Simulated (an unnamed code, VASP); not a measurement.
## In: VASP beside the unnamed code

Aim: how closely do two programs agree when they are given the same cell, functional and k mesh? The two relaxations start from unlike cells of this crystal (the structure described is the unnamed code's start), so only their ends are compared.

Main program and level: unnamed code; plane waves, with VASP 6.6.1 beside it; BLYP.

### Step 1. The structure

Symmetry: I4/mmm, No. 139, tetragonal system. Conventional cell: a = 3.251 Å, b = 3.251 Å, c = 4.947 Å, α = 90.00°, β = 90.00°, γ = 90.00°. Nearest to In lie 12 In at 3.25 to 3.38 Å.

Coordinates:

```cif
data_structure
_symmetry_space_group_name_H-M 'I4/mmm'
_symmetry_Int_Tables_number 139
_cell_length_a 3.2509
_cell_length_b 3.2509
_cell_length_c 4.9474
_cell_angle_alpha 90.000
_cell_angle_beta 90.000
_cell_angle_gamma 90.000
_cell_volume 52.29
loop_
_atom_site_label
_atom_site_type_symbol
_atom_site_symmetry_multiplicity
_atom_site_Wyckoff_symbol
_atom_site_fract_x
_atom_site_fract_y
_atom_site_fract_z
_atom_site_occupancy
In1 In 2 a 0.00000 0.00000 0.00000 1
```

### Step 2. VASP: relaxation of cell and atoms, BLYP

The relaxed volume is the usual yardstick between codes: in a stiff, nearly cubic crystal its relative difference is about their pressure difference at one cell divided by the bulk modulus.

Lines of VASP's logs that name or quote its potential files are left out.

Contents of INCAR:

```
SYSTEM = In
PREC = Accurate
ENCUT = 500
EDIFF = 1E-07
NELM = 120
ISMEAR = 0
SIGMA = 0.1
LREAL = .FALSE.
ALGO = Normal
GGA = B5
ALDAX = 1
AGGAX = 1
AGGAC = 1
ALDAC = 0
NBANDS = 12
LORBIT = 11
LWAVE = .FALSE.
LCHARG = .FALSE.
ISIF = 3
IBRION = 2
NSW = 80
EDIFFG = -0.005
LASPH = .TRUE.
GGA_COMPAT = .FALSE.
NELMIN = 4
KPAR = 2
```

Contents of POSCAR:

```
In
1.0
   -1.7224707117      1.7224707117      2.6187839338
    1.7224707117     -1.7224707117      2.6187839338
    1.7224707117      1.7224707117     -2.6187839338
In
1
Direct
    0.0000000000      0.0000000000      0.0000000000
```

Contents of KPOINTS:

```
Automatic mesh
0
Gamma
18 18 18
0 0 0
```

Potentials, in the order of the species: In_d (PBE family, release 64).

On the command line:

```console
$ mpirun -np 2 vasp_std
```

Numbers of over 12 decimals in the logs are rounded to 6 here.

What it wrote:

```text
[banner, memory and clock lines left out]
running    2 mpi-ranks, on    1 nodes
 distrk:  each k-point on    1 cores,    2 groups
 distr:  one band on    1 cores,    1 groups

 POSCAR found type information on POSCAR In
 POSCAR found :  1 types and       1 ions
|                                                                             |
|               ----> ADVICE to this user running VASP <----                  |
|                                                                             |
|     You enforced a specific xc type in the INCAR file but a different       |
|     [... a line on the potential file left out ...]
|     I HOPE YOU KNOW WHAT YOU ARE DOING!                                     |
|                                                                             |

 LDA part: xc-table for (Slater(with rela. corr.)+VWN5), standard interpolation
 POSCAR, INCAR and KPOINTS ok, starting setup
 FFT: planning ... GRIDC
 FFT: planning ... GRID_SOFT
 FFT: planning ... GRID
 WAVECAR not read
 entering main loop
       N       E                     dE             d eps       ncg     rms          rms(c)
DAV:   1     0.785615607626E+02    0.78562E+02   -0.60672E+03 11672   0.125E+03
DAV:   2     0.211122397725E+01   -0.76450E+02   -0.74673E+02 12040   0.280E+02
DAV:   3    -0.179231217658E+01   -0.39035E+01   -0.38910E+01 13764   0.644E+01
DAV:   4    -0.188699330220E+01   -0.94681E-01   -0.94654E-01 14724   0.105E+01
DAV:   5    -0.189143408437E+01   -0.44408E-02   -0.44406E-02 16164   0.195E+00    0.169E+00
DAV:   6    -0.186710018060E+01    0.24334E-01   -0.46381E-02 14644   0.414E+00    0.718E-01
DAV:   7    -0.186403715513E+01    0.30630E-02   -0.10917E-02 17192   0.179E+00    0.202E-01
DAV:   8    -0.186391575786E+01    0.12140E-03   -0.62145E-04 13252   0.389E-01    0.184E-02
DAV:   9    -0.186392857990E+01   -0.12822E-04   -0.25575E-05 14708   0.720E-02    0.165E-02
DAV:  10    -0.186393498219E+01   -0.64023E-05   -0.80192E-06 12784   0.201E-02    0.327E-03
DAV:  11    -0.186393496934E+01    0.12851E-07   -0.19238E-07 14356   0.420E-03
   1 F= -.18639350E+01 E0= -.18627667E+01  d E =-.186393E+01
 curvature:   0.00 expect dE= 0.000E+00 dE for cont linesearch  0.000E+00
 trial: gam= 0.00000 g(F)=  0.270E-60 g(S)=  0.490E-04 ort = 0.000E+00 (trialstep = 0.100E+01)
 search vector abs. value=  0.490E-04
 bond charge predicted
       N       E                     dE             d eps       ncg     rms          rms(c)
DAV:   1    -0.186507586522E+01   -0.11409E-02   -0.24862E-02 14532   0.317E+00    0.199E-01
DAV:   2    -0.186408069556E+01    0.99517E-03   -0.19332E-03 14036   0.914E-01    0.686E-02
DAV:   3    -0.186395514401E+01    0.12555E-03   -0.39281E-04 17028   0.389E-01    0.313E-02
DAV:   4    -0.186395325487E+01    0.18891E-05   -0.80145E-06 12676   0.275E-02    0.208E-02
DAV:   5    -0.186395283262E+01    0.42225E-06   -0.36534E-06 13264   0.105E-02    0.515E-03
DAV:   6    -0.186395371630E+01   -0.88367E-06   -0.46640E-07 13392   0.446E-03    0.134E-03
DAV:   7    -0.186395350302E+01    0.21328E-06   -0.36045E-08  7908   0.187E-03    0.168E-04
DAV:   8    -0.186395348789E+01    0.15131E-07   -0.56584E-09  6380   0.107E-03
   2 F= -.18639535E+01 E0= -.18627932E+01  d E =-.185185E-04
 trial-energy change:   -0.000019  1 .order   -0.000027   -0.000049   -0.000005
 step:   1.1183(harm=  1.1183)  dis= 0.00000  next Energy=    -1.863962 (dE=-0.274E-04)
 reached required accuracy - stopping structural energy minimisation
```

From OUTCAR (step 2):

```text
ion  position               nearest neighbor table
   1  0.000  0.000  0.000-

  LATTYP: Found a body centered tetragonal cell.
 ALAT       =     3.4449414234
 C/A-ratio  =     1.5203648550

 Subroutine GETGRP returns: Found 16 space group operations
 (whereof 16 operations were pure point group operations)

The static configuration has the point symmetry D_4h.

 Found    480 irreducible k-points:

   k-points           NKPTS =    480   k-points in BZ     NKDIM =    480   number of bands    NBANDS=     12

   dimension x,y,z NGX =    28 NGY =   28 NGZ =   28
   dimension x,y,z NGXF=    56 NGYF=   56 NGZF=   56

   ENCUT  =  500.0 eV  36.75 Ry    6.06 a.u.   6.52  6.52  6.52*2*pi/ulx,y,z

   NELECT =      13.0000    total number of electrons

 k-points in reciprocal lattice and weights: Automatic mesh
   0.00000000  0.00000000  0.00000000       0.000
   0.05555556  0.00000000 -0.00000000       0.001
   0.11111111  0.00000000 -0.00000000       0.001
   0.16666667  0.00000000 -0.00000000       0.001
   0.22222222  0.00000000  0.00000000       0.001
   0.27777778  0.00000000  0.00000000       0.001
   0.33333333  0.00000000  0.00000000       0.001
   0.38888889 -0.00000000  0.00000000       0.001
   0.44444444  0.00000000  0.00000000       0.001
[...]
-0.44444444 -0.44444444  0.44444444       0.000
   0.50000000  0.50000000  0.50000000       0.000

 average (electrostatic) potential at core
       1 -95.3639

 E-fermi :   6.1797

 k-point     1 :       0.0000    0.0000    0.0000
  band No.  band energies     occupation
    ...
      2      -8.3277      2.00000
      3      -8.3277      2.00000
      4      -8.2789      2.00000
      5      -8.2103      2.00000
      6      -2.2699      2.00000
      7      15.0435      0.00000
      8      15.0435      0.00000
      9      15.1006      0.00000
     10      17.7299      0.00000
     11      18.8703      0.00000
    ...

 k-point     2 :       0.0556    0.0000   -0.0000
  band No.  band energies     occupation
    ...
      2      -8.3276      2.00000
      3      -8.3246      2.00000
      4      -8.2783      2.00000
      5      -8.2115      2.00000
      6      -2.2112      2.00000
      7      14.3977      0.00000
      8      14.9549      0.00000
      9      14.9812      0.00000
     10      17.4012      0.00000
     11      19.0997      0.00000
    ...

 k-point     3 :       0.1111    0.0000   -0.0000
  band No.  band energies     occupation
    ...
      2      -8.3280      2.00000
      3      -8.3161      2.00000
      4      -8.2746      2.00000
      5      -8.2143      2.00000
      6      -2.0348      2.00000
      7      12.9594      0.00000
      8      14.6255      0.00000
      9      14.8206      0.00000
     10      17.1475      0.00000
     11      19.2661      0.00000
    ...

  Total       -0.0016733     -0.0016733     -0.0024760      0.0000000     -0.0000000      0.0000000
  in kB       -0.0864901     -0.0864901     -0.1279853      0.0000000     -0.0000000      0.0000000
  external PRESSURE =      -0.1003219 kB  Pullay stress =       0.0000000 kB

  energy-cutoff  :      500.00
  volume of cell :       31.00
      direct lattice vectors                 reciprocal lattice vectors
    -1.720956963  1.720956963  2.616414959     0.000000000  0.290536028  0.191101185
     1.720956963 -1.720956963  2.616414959     0.290536028  0.000000000  0.191101185
     1.720956963  1.720956963 -2.616414959     0.290536028  0.290536028  0.000000000

 POSITION                                       TOTAL-FORCE (eV/Angst)
 -----------------------------------------------------------------------------------
      0.00000      3.44191      0.00000        -0.000000      0.000000     -0.000000
 -----------------------------------------------------------------------------------
    total drift:                                0.000000      0.000000     -0.000000

  FREE ENERGIE OF THE ION-ELECTRON SYSTEM (eV)
  ---------------------------------------------------
  free  energy   TOTEN  =        -1.8639534879 eV

  energy  without entropy=       -1.8616330061  energy(sigma->0) =       -1.86279325

 reached required accuracy - stopping structural energy minimisation

 total charge
# of ion       s       p       d       tot
------------------------------------------
    1        1.052   0.418   9.843  11.313

[... 3 further parts left out ...]
```

The run keeps the 16 symmetry operations of its start, so it cannot find a distortion of lower symmetry.

### Step 3. The unnamed code: relaxation of cell and atoms, BLYP

The unnamed code runs on its default PAW (the set named soft_2) files.

Its own start cell and the same functional (in two slightly different forms), mesh and smearing now go to the unnamed code.

Contents of input.yaml:

```yaml
crystal:
  lattice:
    - [-1.62547, 1.62547, 2.4737]
    - [1.62547, -1.62547, 2.4737]
    - [1.62547, 1.62547, -2.4737]
  atoms:
    - { symbol: In, position: [0.0, 0.0, 0.0] }
kpoints:
  mp_grid: { grid: [18, 18, 18] }
hamiltonian:
  xc: blyp
scf:
  occupations: { method: gaussian, width: 0.1 }
output:
  forces: true
  stress: true
  eigenvalues: true
basis:
  ecutwfc: 420.0
relax:
  adjacent_minimum: "off"
  f_tol: 0.01
  max_steps: 50
  cell: { stress_tol: 0.05 }
```

On the command line:

```console
$ dft run input.yaml --threads 4 --pin off --max-ram 8192MiB --backend cpu --events-out ev --progress --plain --runs-dir out
```

What it wrote:

```text
The last accepted step is kept in <dir> (removed where the run ends without a failure and the disk answers)
Engine: dft, aarch64-unknown-linux-gnu
Pseudopotentials: kind: paw
Pseudopotential: In, paw, valence charge 13, recommended cutoff 420 eV (normal), In.paw
Functional definition: BLYP
  parameter beta = 0.0042
  parameter a = 0.04918
  parameter b = 0.132
  parameter c = 0.2533
  parameter d = 0.349
  exchange = b88_x(beta = beta)
  correlation = lyp_c(a = a, b = b, c = c, d = d)
Crystal: 1 atoms, lattice volume = 26.144 Å³
Basis set: ecut = 420 eV, 533 PW (Γ), exchange–correlation on 48×48×48 points (8 copies of the dense FFT grid, shifted against one another)
Bands: 11, of which v1, the nominal top of the filled ones, is band 7 counted from 1 (6 counted from 0)
Symmetry: 16 space group operations
Space group: I4/mmm (ITA 139), of the structure as read, at distance tolerance 3.0e-5 Å
k-points: 480 of 5832
Non-local potential: In, projectors of the file, l = 0: 2, l = 1: 2, l = 2: 2, l = 3: 2
PAW form: soft (Blöchl's): semilocal exchange-correlation on the pseudo side does not see the compensation charge
PAW frozen core: In, regenerated for the run's functional, and the local potential with it (the file was generated under x = pbe(κ = 0.804, μ = 0.219515), c = pbe(β = 0.066725))
PAW one-centre angular grid: In, 590 points (default); XC on 64 Gauss nodes
Initial density: superposition of atomic densities (neutral atoms: chi_scale 0, normalization atom), corrected by the library's trained network
Initial wavefunctions: pseudopotential atomic-orbital guess
Functional: x = b88, c = lyp
SCF iter   1: F=—  HF=-5613.730868 eV  |F-HF|=—  |Δ(HF+E_count)|=         —  Δρ=5.97e-3  dr2=5.47e-3  ethr=1.77e-3  ⟨swp⟩=5.0  Hψ=31261  notcnv=0
preconditioner: auto → none  [metal: Δε(μ)=0.010 eV  Ē_g=19.855 eV  σ=0.100 eV  W_gap=0.06  n_scr=8 (ndim 8)  ℏωp=26.2 eV  f_vac=0.000  D(μ)=0.47/eV (n_scr^D=0)  sad-step TF]
SCF iter   2: F=—  HF=-5613.730675 eV  |F-HF|=—  |Δ(HF+E_count)|=   1.94e-4  Δρ=3.69e-3  dr2=2.33e-3  ethr=4.21e-5  ⟨swp⟩=1.0  Hψ=9121  notcnv=0
SCF iter   3: F=—  HF=-5613.731091 eV  |F-HF|=—  |Δ(HF+E_count)|=   4.17e-4  Δρ=3.38e-4  dr2=2.26e-5  ethr=1.79e-5  ⟨swp⟩=2.2  Hψ=5772  notcnv=0
SCF iter   4: F=—  HF=-5613.731118 eV  |F-HF|=—  |Δ(HF+E_count)|=   2.65e-5  Δρ=2.73e-4  dr2=1.37e-5  ethr=1.74e-7  ⟨swp⟩=2.0  Hψ=8181  notcnv=0
SCF iter   5: F=—  HF=-5613.731111 eV  |F-HF|=—  |Δ(HF+E_count)|=   6.60e-6  Δρ=6.80e-5  dr2=7.49e-7  ethr=1.05e-7  ⟨swp⟩=2.3  Hψ=8152  notcnv=0
SCF iter   6: F=-5613.731111 eV  HF=-5613.731111 eV  |F-HF|=6.11e-8  |Δ(HF+E_count)|=   3.30e-7  Δρ=1.82e-5  dr2=5.74e-8  ethr=7.69e-10  ⟨swp⟩=6.6  Hψ=25877  notcnv=0
SCF 1 converged in 6 iterations: F = -5613.731111 eV  dr2 = 5.74e-8
  greatest PAW one-centre occupation: 0.982 electrons in one spin orbital (limit 2), on the In atom at site 0 (counted from 0), in its partial waves of l = 2
relax step   1: F+E_penalty+E_count = -5613.73111095 eV  Δ(F+E_penalty+E_count) = +0.000e0 eV  max|allowed force component| = 0.000e0 eV/Å  Δτ_max = 0.0000 Å  P = +6.195 GPa  Ω = 26.144 Å³  (6 SCF iters, dr2 threshold 1.00e-7 eV, accepted)
[...]
relax step   2: F+E_penalty+E_count = -5613.80643445 eV  Δ(F+E_penalty+E_count) = -7.532e-2 eV  max|allowed force component| = 0.000e0 eV/Å  Δτ_max = 0.0000 Å  P = +1.033 GPa  Ω = 29.820 Å³  energy of the carried Pulay correction = -6.010e-4 eV  (5 SCF iters, dr2 threshold 1.00e-7 eV, accepted)
[...]
relax step   3: F+E_penalty+E_count = -5613.80976623 eV  Δ(F+E_penalty+E_count) = -3.332e-3 eV  max|allowed force component| = 0.000e0 eV/Å  Δτ_max = 0.0000 Å  P = +0.271 GPa  Ω = 30.682 Å³  energy of the carried Pulay correction = -7.245e-4 eV  (4 SCF iters, dr2 threshold 1.00e-7 eV, accepted)
[...]
relax step   4: F+E_penalty+E_count = -5613.81001075 eV  Δ(F+E_penalty+E_count) = -2.445e-4 eV  max|allowed force component| = 0.000e0 eV/Å  Δτ_max = 0.0000 Å  P = +0.020 GPa  Ω = 31.002 Å³  energy of the carried Pulay correction = -7.687e-4 eV  (4 SCF iters, dr2 threshold 1.00e-7 eV, accepted)
[...]
relax step   5: F+E_penalty+E_count = -5613.81045248 eV  Δ(F+E_penalty+E_count) = -4.417e-4 eV  max|allowed force component| = 0.000e0 eV/Å  Δτ_max = 0.0000 Å  P = +0.007 GPa  Ω = 31.002 Å³  stress off target by 2.21e-2 GPa  SCF on the basis re-selected at this cell (its energy is not comparable with the rows above)  (5 SCF iters)
basis re-selected at this cell: Δ(F+E_penalty+E_count) = -4.417e-4 eV, ΔP = -0.013 GPa vs the last step (what re-selecting the basis moved, of the pressure what is left beyond the Pulay correction that the steps carried, after the strain that the cell walked since its last selection, with what the two solves' SCF thresholds leave and, on support functions, any second-order correction that the steps lacked; it is no measure of the basis error at this ecutwfc). This SCF's stress stands 2.21e-2 GPa from its target on what of the cell is left free (relax.cell.stress_tol is 5.00e-2 GPa) and its largest allowed force component is 0.00e0 eV/Å (relax.f_tol is 1.00e-2 eV/Å): [rest of the remark cut]
SCF converged after 5 iterations
Free energy (F): -5613.810452 eV
Harris-Foulkes:  -5613.810452 eV  (|F-HF|=1.82e-12)
Internal energy: -5613.808099 eV  (E = F + TS)
E sigma→0 (E₀):  -5613.809276 eV
Entropy (-TS):   -0.002353 eV (-2.353 meV/atom)
Fermi energy:    8.468451 eV
--- Per-component energies (eV) ---
  E_band       = -45.001772
  E_kinetic    = 240.429914
  E_local      = -1176.687160  (includes V_loc(G=0)·N_el)
  E_nonlocal   = 364.016677
  E_hartree    = 459.666528
  E_xc         = -213.510356
  E_vxc        = -97.580904  (∫ρ·V_xc dr)
  E_paw        = -4168.945065  (= ΣΔE_a)
  E_vpaw       = -294.513307  (= ΣTr[D̂ρ^β])
  E_aug_tail   = 0.000026  (compensation charges beyond the density's cutoff)
  E_ewald      = -1118.589533
  E_core_change = -0.189132  (= ΣΔE_core)
  E_smearing   = -0.002353  (= −TS)
  E_closure    = 0.000000  (closes the sum)
  Σ components = -5613.810452   (vs F -5613.810452, Δ=0.00e0)
--- Forces (eV/Å), atoms counted from 1 ---
  atom   1  In    -0.00000000     0.00000000     0.00000000
  max |Σ_I F_I| component: 9.86e-32 eV/Å
--- Stress (GPa, compression-positive) ---
       -0.000464       0.000000       0.000000
        0.000000      -0.000464       0.000000
        0.000000      -0.000000       0.022136
  P = ⅓ Tr σ = 0.0071 GPa (0.071 kbar)
--- Band table (eV; the first three rows and the last of 480) ---
  k-point 0: bands = [... 3 lower, -5.9875, -5.9220, 0.0151, 17.3268, 17.3268, 17.3846, 20.0158, 21.1674]
  k-point 1: bands = [... 3 lower, -5.9851, -5.9254, 0.0968, 16.8687, 16.9780, 17.0097, 19.4125, 21.7360]
  k-point 2: bands = [... 3 lower, -5.9804, -5.9334, 0.3425, 15.9252, 16.1120, 16.2456, 18.5369, 21.9477]
  k-point 479: bands = [... 3 lower, -5.8357, -5.8357, 5.2378, 6.5025, 12.6672, 12.6672, 16.0389, 16.2546]
--- Relaxed structure (4 steps of the walk, 4 accepted, 1 SCFs on fresh bases) ---
  F+E_penalty+E_count = -5613.81045248 eV   max|allowed force component| = 0.000e0 eV/Å   (the final SCF, on the basis selected at the relaxed cell)
  cell:  # Å, volume = 31.0018 Å³
    - [-1.722311, 1.722311, 2.612789]
    - [1.722311, -1.722311, 2.612789]
    - [1.722311, 1.722311, -2.612789]
  atoms:
    - { symbol: In, position: [0.0, 0.0, 0.0] }
```

It took 8.7 s on 4 threads of Arm Neoverse V2, shared host; peak memory 0.45 GiB.

### Step 4. Side by side

Known differences besides the potentials themselves: the cutoff is 420 eV in the unnamed code and 500 eV in VASP; the unnamed code makes its cores anew for this functional, VASP keeps those of its PBE data sets; VASP's log shows a relativistic correction to its local exchange, the unnamed code's none; the unnamed code adds a Pulay correction to the stress that steers its cell, VASP none. Total energies have different zeros and are not compared.

Both answers:

```csv
quantity,unnamed code,VASP,difference
volume (Å³),31.00,31.00,+0.02 %
"edge a after relaxation, in the typed setting (Å)",3.572,3.573,-0.04 %
```

### Step 5. Results

```yaml
difference_in_edge_a_after_relaxation_in_the_typed_setting_relaxation_of_cell_and_atoms_blyp: -0.039 %
```

The difference in edge a after relaxation, in the typed setting is -0.039 % (relaxation of cell and atoms, BLYP), within the 1.2 % picked in this series as the mark of a large difference, as far as the stopping tolerances let one tell. 1 further pair of this series is not shown here. Such differences can come from data sets, numerical settings and the points named under the comparisons, not from the functional's error against experiment.

[Lines on the potential files, build, host, timing and source positions are cut from VASP's logs without a mark.]

[Logs are printed without paths, hosts, clocks, repeated set-up lines and the standing remarks that a program may print on its own settings, such as how far it seeks lower states.]

[Hosts, paths, dates, database ids (printed as entryN), source tags and the programs' standing remarks are cut or masked in the printed files.]

[VASP runs that did not converge can be left out without a line of their own.]
